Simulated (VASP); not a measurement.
# CsAsH2O4 (Fdd2) in VASP: single point with PBE

Aim: the single point of CsAsH2O4 with PBE.

Everything below comes from runs of VASP 6.6.1. Logs are shortened: lines on timing, memory, paths and dates and some standing lists are left out, and cuts for length are marked.

## Step 1: Starting point

Symmetry: Fdd2, No. 43, orthorhombic system. The conventional cell has a = 11.250 Å, b = 11.669 Å, c = 7.974 Å, α = 90.00°, β = 90.00°, γ = 90.00°. As (site symmetry 2) has 4 O at 1.70 to 1.74 Å as nearest neighbours. Cs (site symmetry 2) is surrounded by 8 O at 3.06 to 3.40 Å. H (site symmetry 1) has 1 O at 1.05 Å as nearest neighbours. O (site symmetry 1) is surrounded by 1 H at 1.53 Å and 1 As at 1.74 Å. Around O (site symmetry 1) lie 1 H at 1.05 Å.

## Step 2: Single point, PBE

INCAR

```
PREC = Accurate
ENCUT = 520
EDIFF = 1E-6
ISMEAR = -1
SIGMA = 0.1
LREAL = Auto
LASPH = T
NELM = 100
ALGO = Fast
ISIF = 2
LWAVE = F
LCHARG = F
GGA = PE
NBANDS = 54
```

KPOINTS

```
regular mesh
0
Gamma
  5 5 5
```

POSCAR

```
CsAsH2O4
1.0
    0.0000000000      5.6250340000      3.9871220000
    0.0000000000     -5.6250340000      3.9871220000
    5.8342690000      0.0000000000     -3.9871220000
As Cs H O
2 2 4 8
Direct
    0.0000000000      0.0000000000      0.0000000000
    0.7500000000      0.2500000000      0.5000000000
    0.4877000000      0.4877000000      0.0000000000
    0.2377000000      0.7377000000      0.5000000000
    0.0057000000      0.6463000000      0.9194000000
    0.7269000000      0.0863000000      0.0806000000
    0.8363000000      0.9769000000      0.5806000000
    0.3963000000      0.2557000000      0.4194000000
    0.2167000000      0.2729000000      0.2388000000
    0.0341000000      0.9779000000      0.7612000000
    0.7279000000      0.2841000000      0.2612000000
    0.0229000000      0.4667000000      0.7388000000
    0.0244000000      0.7852000000      0.0554000000
    0.7298000000      0.9690000000      0.9446000000
    0.7190000000      0.9798000000      0.4446000000
    0.5352000000      0.2744000000      0.5554000000
```

Potentials or basis: VASP PAW PBE potentials, release 64 (As, Cs_sv, H, O).

The run is started by

```bash
$ cat potpaw_PBE.64/As/POTCAR potpaw_PBE.64/Cs_sv/POTCAR potpaw_PBE.64/H/POTCAR potpaw_PBE.64/O/POTCAR > POTCAR
$ mpirun -np 1 vasp_std > vasp.out
```

OUTCAR:

```text
PREC = Accurate
   ENCUT = 520
   EDIFF = 1E-6
   ISMEAR = -1
   LREAL = Auto
   LASPH = T
   NELM = 100
   ISIF = 2
   GGA = PE

 ion  position               nearest neighbor table
   1  0.000  0.000  0.000-  13 1.70  14 1.70  10 1.74   9 1.74
   2  0.750  0.250  0.500-  16 1.70  15 1.70  11 1.74  12 1.74
   3  0.488  0.488  0.000-
   4  0.238  0.738  0.500-
   5  0.006  0.646  0.919-  13 1.05
   6  0.727  0.086  0.081-  14 1.05
   7  0.836  0.977  0.581-  15 1.05
   8  0.396  0.256  0.419-  16 1.05
   9  0.217  0.273  0.239-   1 1.74
  10  0.034  0.978  0.761-   1 1.74
  11  0.728  0.284  0.261-   2 1.74
  12  0.023  0.467  0.739-   2 1.74
  13  0.024  0.785  0.055-   5 1.05   1 1.70
  14  0.730  0.969  0.945-   6 1.05   1 1.70
  15  0.719  0.980  0.445-   7 1.05   2 1.70
  16  0.535  0.274  0.555-   8 1.05   2 1.70

  LATTYP: Found a face centered orthorhombic cell.
 ALAT       =     7.9742440000
 B/A-ratio  =     1.4108005724
 C/A-ratio  =     1.4632782744

  Lattice vectors:

 A1 = (   5.8342690000,  -5.6250340000,   0.0000000000)
 A2 = (   5.8342690000,   0.0000000000,   3.9871220000)
 A3 = (   0.0000000000,  -5.6250340000,   3.9871220000)

Analysis of symmetry for initial positions (statically):
=====================================================================
 Subroutine PRICEL returns:
 Original cell was already a primitive cell.

 Routine SETGRP: Setting up the symmetry group for a
 face centered orthorhombic supercell.

 Subroutine GETGRP returns: Found  4 space group operations
 (whereof  2 operations were pure point group operations)
 out of a pool of  8 trial point group operations.

The static configuration has the point symmetry C_2 .
 The point group associated with its full space group is C_2v.

Analysis of symmetry for dynamics (positions and initial velocities):
=====================================================================
 Subroutine PRICEL returns:
 Original cell was already a primitive cell.

 Routine SETGRP: Setting up the symmetry group for a
 face centered orthorhombic supercell.

 Subroutine GETGRP returns: Found  4 space group operations
 (whereof  2 operations were pure point group operations)
 out of a pool of  8 trial point group operations.

The dynamic configuration has the point symmetry C_2 .
 The point group associated with its full space group is C_2v.

 Subroutine INISYM returns: Found  4 space group operations
 (whereof  2 operations are pure point group operations),
 and found     1 'primitive' translations

----------------------------------------------------------------------------------------

                                     Primitive cell

  volume of cell :     261.6984

  direct lattice vectors                    reciprocal lattice vectors
     0.000000000  5.625034000  3.987122000     0.085700539  0.088888352  0.125403737
     0.000000000 -5.625034000  3.987122000     0.085700539 -0.088888352  0.125403737
     5.834269000  0.000000000 -3.987122000     0.171401079  0.000000000  0.000000000

  length of vectors
     6.894791465  6.894791465  7.066529318     0.175988121  0.175988121  0.171401079

  position of ions in fractional coordinates (direct lattice)
     0.000000000  0.000000000  0.000000000
     0.750000000  0.250000000  0.500000000
     0.487700000  0.487700000  0.000000000
     0.237700000  0.737700000  0.500000000
     0.005700000  0.646300000  0.919400000
     0.726900000  0.086300000  0.080600000
[... 8 lines left out ...]
     0.719000000  0.979800000  0.444600000
     0.535200000  0.274400000  0.555400000

  ion indices of the primitive-cell ions
   primitive index   ion index
                 1           1
                 2           2
                 3           3
                 4           4
                 5           5
                 6           6
[... 8 lines left out ...]
                15          15
                16          16

----------------------------------------------------------------------------------------

 KPOINTS: regular mesh

Automatic generation of k-mesh.
 Grid dimensions read from file:
 generate k-points for:    5    5    5

 Generating k-lattice:

  Cartesian coordinates                     Fractional coordinates (reciprocal lattice)
     0.017140108  0.017777670  0.025080747     0.200000000  0.000000000  0.000000000
     0.017140108 -0.017777670  0.025080747     0.000000000  0.200000000  0.000000000
     0.034280216  0.000000000  0.000000000     0.000000000  0.000000000  0.200000000

  Length of vectors
     0.035197624  0.035197624  0.034280216

  Shift w.r.t. Gamma in fractional coordinates (k-lattice)
     0.000000000  0.000000000  0.000000000

 Subroutine IBZKPT returns following result:
 ===========================================

 Found     27 irreducible k-points:

 Following reciprocal coordinates:
            Coordinates               Weight
  0.000000  0.000000  0.000000      1.000000
  0.200000 -0.000000  0.000000      8.000000
  0.400000  0.000000  0.000000      8.000000
  0.200000  0.200000  0.000000      4.000000
  0.400000  0.200000  0.000000      8.000000
 -0.400000  0.200000  0.000000      8.000000
[... 16 lines left out ...]
  0.200000 -0.000000  0.400000      4.000000
 -0.200000  0.200000  0.400000      4.000000
 [... further k-points ...]
   k-points           NKPTS =     27   k-points in BZ     NKDIM =     27   number of bands    NBANDS=     54
   number of dos      NEDOS =    301   number of ions     NIONS =     16
   total plane-waves  NPLWV = 157464
   dimension x,y,z NGX =    54 NGY =   54 NGZ =   54
   dimension x,y,z NGXF=   108 NGYF=  108 NGZF=  108
   ions per type =               2   2   4   8
   NGX,Y,Z   is equivalent  to a cutoff of  13.02, 13.02, 12.70 a.u.
   NGXF,Y,Z  is equivalent  to a cutoff of  26.04, 26.04, 25.41 a.u.
 SYSTEM =  unknown system
   PREC   = accura    normal or accurate (medium, high low for compatibility)
   ISTART =      0    job   : 0-new  1-cont  2-samecut
   ICHARG =      2    charge: 1-file 2-atom 10-const
   ISPIN  =      1    spin polarized calculation?
   LNONCOLLINEAR =      F non collinear calculations
   LSORBIT =      F    spin-orbit coupling
   LASPH  =      T    aspherical Exc in radial PAW
   ENCUT  =  520.0 eV  38.22 Ry    6.18 a.u.  12.82 12.82 13.14*2*pi/ulx,y,z
   NELM   =    100;   NELMIN=  2; NELMDL= -5     # of ELM steps
   EDIFF  = 0.1E-05   stopping-criterion for ELM
   LREAL  =      T    real-space projection
   EDIFFG = 0.1E-04   stopping-criterion for IOM
   NSW    =      0    number of steps for IOM
   IBRION =     -1    ionic relax: 0-MD 1-quasi-New 2-CG
   NFREE  =      0    steps in history (QN), initial steepest desc. (CG)
   ISIF   =      2    stress and relaxation
   ISYM   =      2    0-nonsym 1-usesym 2-fastsym
   POTIM  = 0.5000    time-step for ionic-motion
   TEBEG  =    0.0;   TEEND  =   0.0 temperature during run
   PSTRESS=    0.0 pullay stress
   NELECT =      80.0000    total number of electrons
   NUPDOWN=      -1.0000    fix difference up-down
   EMIN   =  10.00;   EMAX   =-10.00  energy-range for DOS
   EFERMI =   0.00;   METHOD = LEGACY
   ISMEAR =    -1;   SIGMA  =   0.10  broadening in eV -4-tet -1-fermi 0-gaus
   EFERMI_NEDOS =   21; number of points for ismear=-14 and -15
   IALGO  =     68    algorithm
   IMIX   =      4    mixing-type and parameters
     AMIX     =   0.40;   BMIX     =  1.00
     AMIX_MAG =   1.60;   BMIX_MAG =  1.00
  volume/ion in A,a.u.               =      16.36       110.38
  Fermi-wavevector in a.u.,A,eV,Ry     =   1.102820  2.084027 16.547554  1.216211
  Thomas-Fermi vector in A             =   2.239268
   LORBIT       =      0    0 simple, 1 ext, 2 COOP (PROOUT), +10 PAW based schemes
   GGA     = PE    functional components
   LHFCALC =     F    Hartree Fock is set to
   AEXX    =    0.0000 exact exchange contribution
   IVDW    =     0    specifies the selected vdW correction
   LEPSILON=     F    determine dielectric tensor
   LRPA    =     F    only Hartree local field effects (RPA)
 non-spin polarized calculation
 RMM-DIIS sequential band-by-band and
  energy-cutoff  :      520.00
  volume of cell :      261.70
 maximum number of plane-waves:      7070
 NGX is ok and might be reduce to    54
   NGX = 25   NGY = 25   NGZ = 27

 number of electron      80.0000017 magnetization

 Free energy of the ion-electron system (eV)
  ---------------------------------------------------
  ext. energy  EPLUGINS =         0.00000000
  ---------------------------------------------------
  free energy    TOTEN  =       -85.73004552 eV

  energy without entropy =      -85.73004552  energy(sigma->0) =      -85.73004552

 E-fermi :   1.3168     XC(G=0):  -8.1191

 val. band max:       -0.7086570663   @ k =   0.0000   0.0000   0.0000
 cond. band min:       2.9595382529   @ k =   0.0000   0.0000   0.0000
 fundamental gap:      3.6681953192
 Fermi energy:         1.3167679703

 k-point     1 :       0.0000    0.0000    0.0000
  band No.  band energies     occupation
      1     -20.8036      2.00000
      2     -20.4434      2.00000
      3     -19.5970      2.00000
      4     -19.5746      2.00000
      5     -19.4797      2.00000
      6     -19.4054      2.00000
[... 44 lines left out ...]
     51       7.3821      0.00000
     52       7.4706      0.00000

 k-point     2 :       0.2000   -0.0000    0.0000
  band No.  band energies     occupation
      1     -20.7765      2.00000
      2     -20.4706      2.00000
      3     -19.6178      2.00000
      4     -19.5828      2.00000
      5     -19.4670      2.00000
      6     -19.4007      2.00000
[... 44 lines left out ...]
     51       7.6108      0.00000
     52       7.7445      0.00000
[... 1153 lines left out ...]
     51       7.8218      0.00000
     52       7.8697      0.00000

 k-point    24 :      -0.2000    0.2000    0.4000
  band No.  band energies     occupation
      1     -20.6715      2.00000
      2     -20.5822      2.00000
      3     -19.6351      2.00000
      4     -19.6104      2.00000
      5     -19.4357      2.00000
      6     -19.4057      2.00000
[... 44 lines left out ...]
     51       7.6879      0.00000
     52       7.8816      0.00000

 [... further k-points ...]

 [bands above 52 left out]

------------------------ aborting loop because EDIFF is reached ----------------------------------------

  FORCE on cell =-STRESS in cart. coord.  units (eV):
  Direction    XX          YY          ZZ          XY          YZ          ZX
  --------------------------------------------------------------------------------------
  -------------------------------------------------------------------------------------
  Total       -3.7545176      7.0709876      1.8727125      0.0000000      0.0000000      0.0000000
  in kB      -22.9860105     43.2901944     11.4651721      0.0000000      0.0000000      0.0000000
  external PRESSURE =      10.5897853 kB  Pullay stress =       0.0000000 kB

 VOLUME and BASIS-vectors are now :
 -----------------------------------------------------------------------------
  energy-cutoff  :      520.00
  volume of cell :      261.70
      direct lattice vectors                 reciprocal lattice vectors
     0.000000000  5.625034000  3.987122000     0.085700539  0.088888352  0.125403737
     0.000000000 -5.625034000  3.987122000     0.085700539 -0.088888352  0.125403737
     5.834269000  0.000000000 -3.987122000     0.171401079  0.000000000  0.000000000

 POSITION                                       TOTAL-FORCE (eV/Angst)
 -----------------------------------------------------------------------------------
      0.00000      0.00000      0.00000         0.000000      0.000000      4.407411
      2.91713      2.81252      1.99356         0.000000      0.000000      4.407411
      0.00000      0.00000      3.88904         0.000000      0.000000     -0.158453
      2.91713     -2.81252      1.89548         0.000000     -0.000000     -0.158453
      5.36403     -3.60340     -1.06616        -0.396558      0.314338      0.293803
      0.47024      3.60340      2.92097         0.396558     -0.314338      0.293803
[... 8 lines left out ...]
      2.59392     -1.46701      5.00065        -0.539063      1.251252     -1.399239
      3.24035      1.46701      1.01353         0.539063     -1.251252     -1.399239
 -----------------------------------------------------------------------------------
    total drift:                                0.000006     -0.000000     -0.005451

  FREE ENERGIE OF THE ION-ELECTRON SYSTEM (eV)
  ---------------------------------------------------
  free  energy   TOTEN  =       -85.7300455245 eV

  energy  without entropy=      -85.7300455170  energy(sigma->0) =      -85.73004552
```

Run time: 5.6 min. Hardware: 1 thread of Intel Xeon 6975P-C (Granite Rapids), shared host; peak memory 0.53 GiB.

What came out:

| Quantity | Value |
| --- | --- |
| Free energy | -85.7300 eV |
| Pressure | 1.1 GPa |
| Largest force | 4.407 eV/Å |
| Band gap on the k mesh | 3.67 eV, direct |

Forces in eV/Å, atoms in the order of the input:
```
As   0.000  0.000  4.407
As   0.000  0.000  4.407
Cs   0.000  0.000 -0.158
Cs   0.000  0.000 -0.158
H   -0.397  0.314  0.294
H    0.397 -0.314  0.294
H    0.397  0.314  0.294
H   -0.397 -0.314  0.294
O   -0.596  0.504 -1.019
O    0.596 -0.504 -1.019
O    0.596  0.504 -1.019
O   -0.596 -0.504 -1.019
O    0.539  1.251 -1.399
O   -0.539 -1.251 -1.399
O   -0.539  1.251 -1.399
O    0.539 -1.251 -1.399
```

Caveat: spin-orbit coupling is left out, which moves the levels of the heavy elements; an odd mesh through Γ misses points on the zone boundary, where band edges often lie; forces of over 1 eV/Å show positions far from the minimum, so gaps and moduli don't describe the material at rest. As with any semilocal functional, this PBE gap is likely too small.
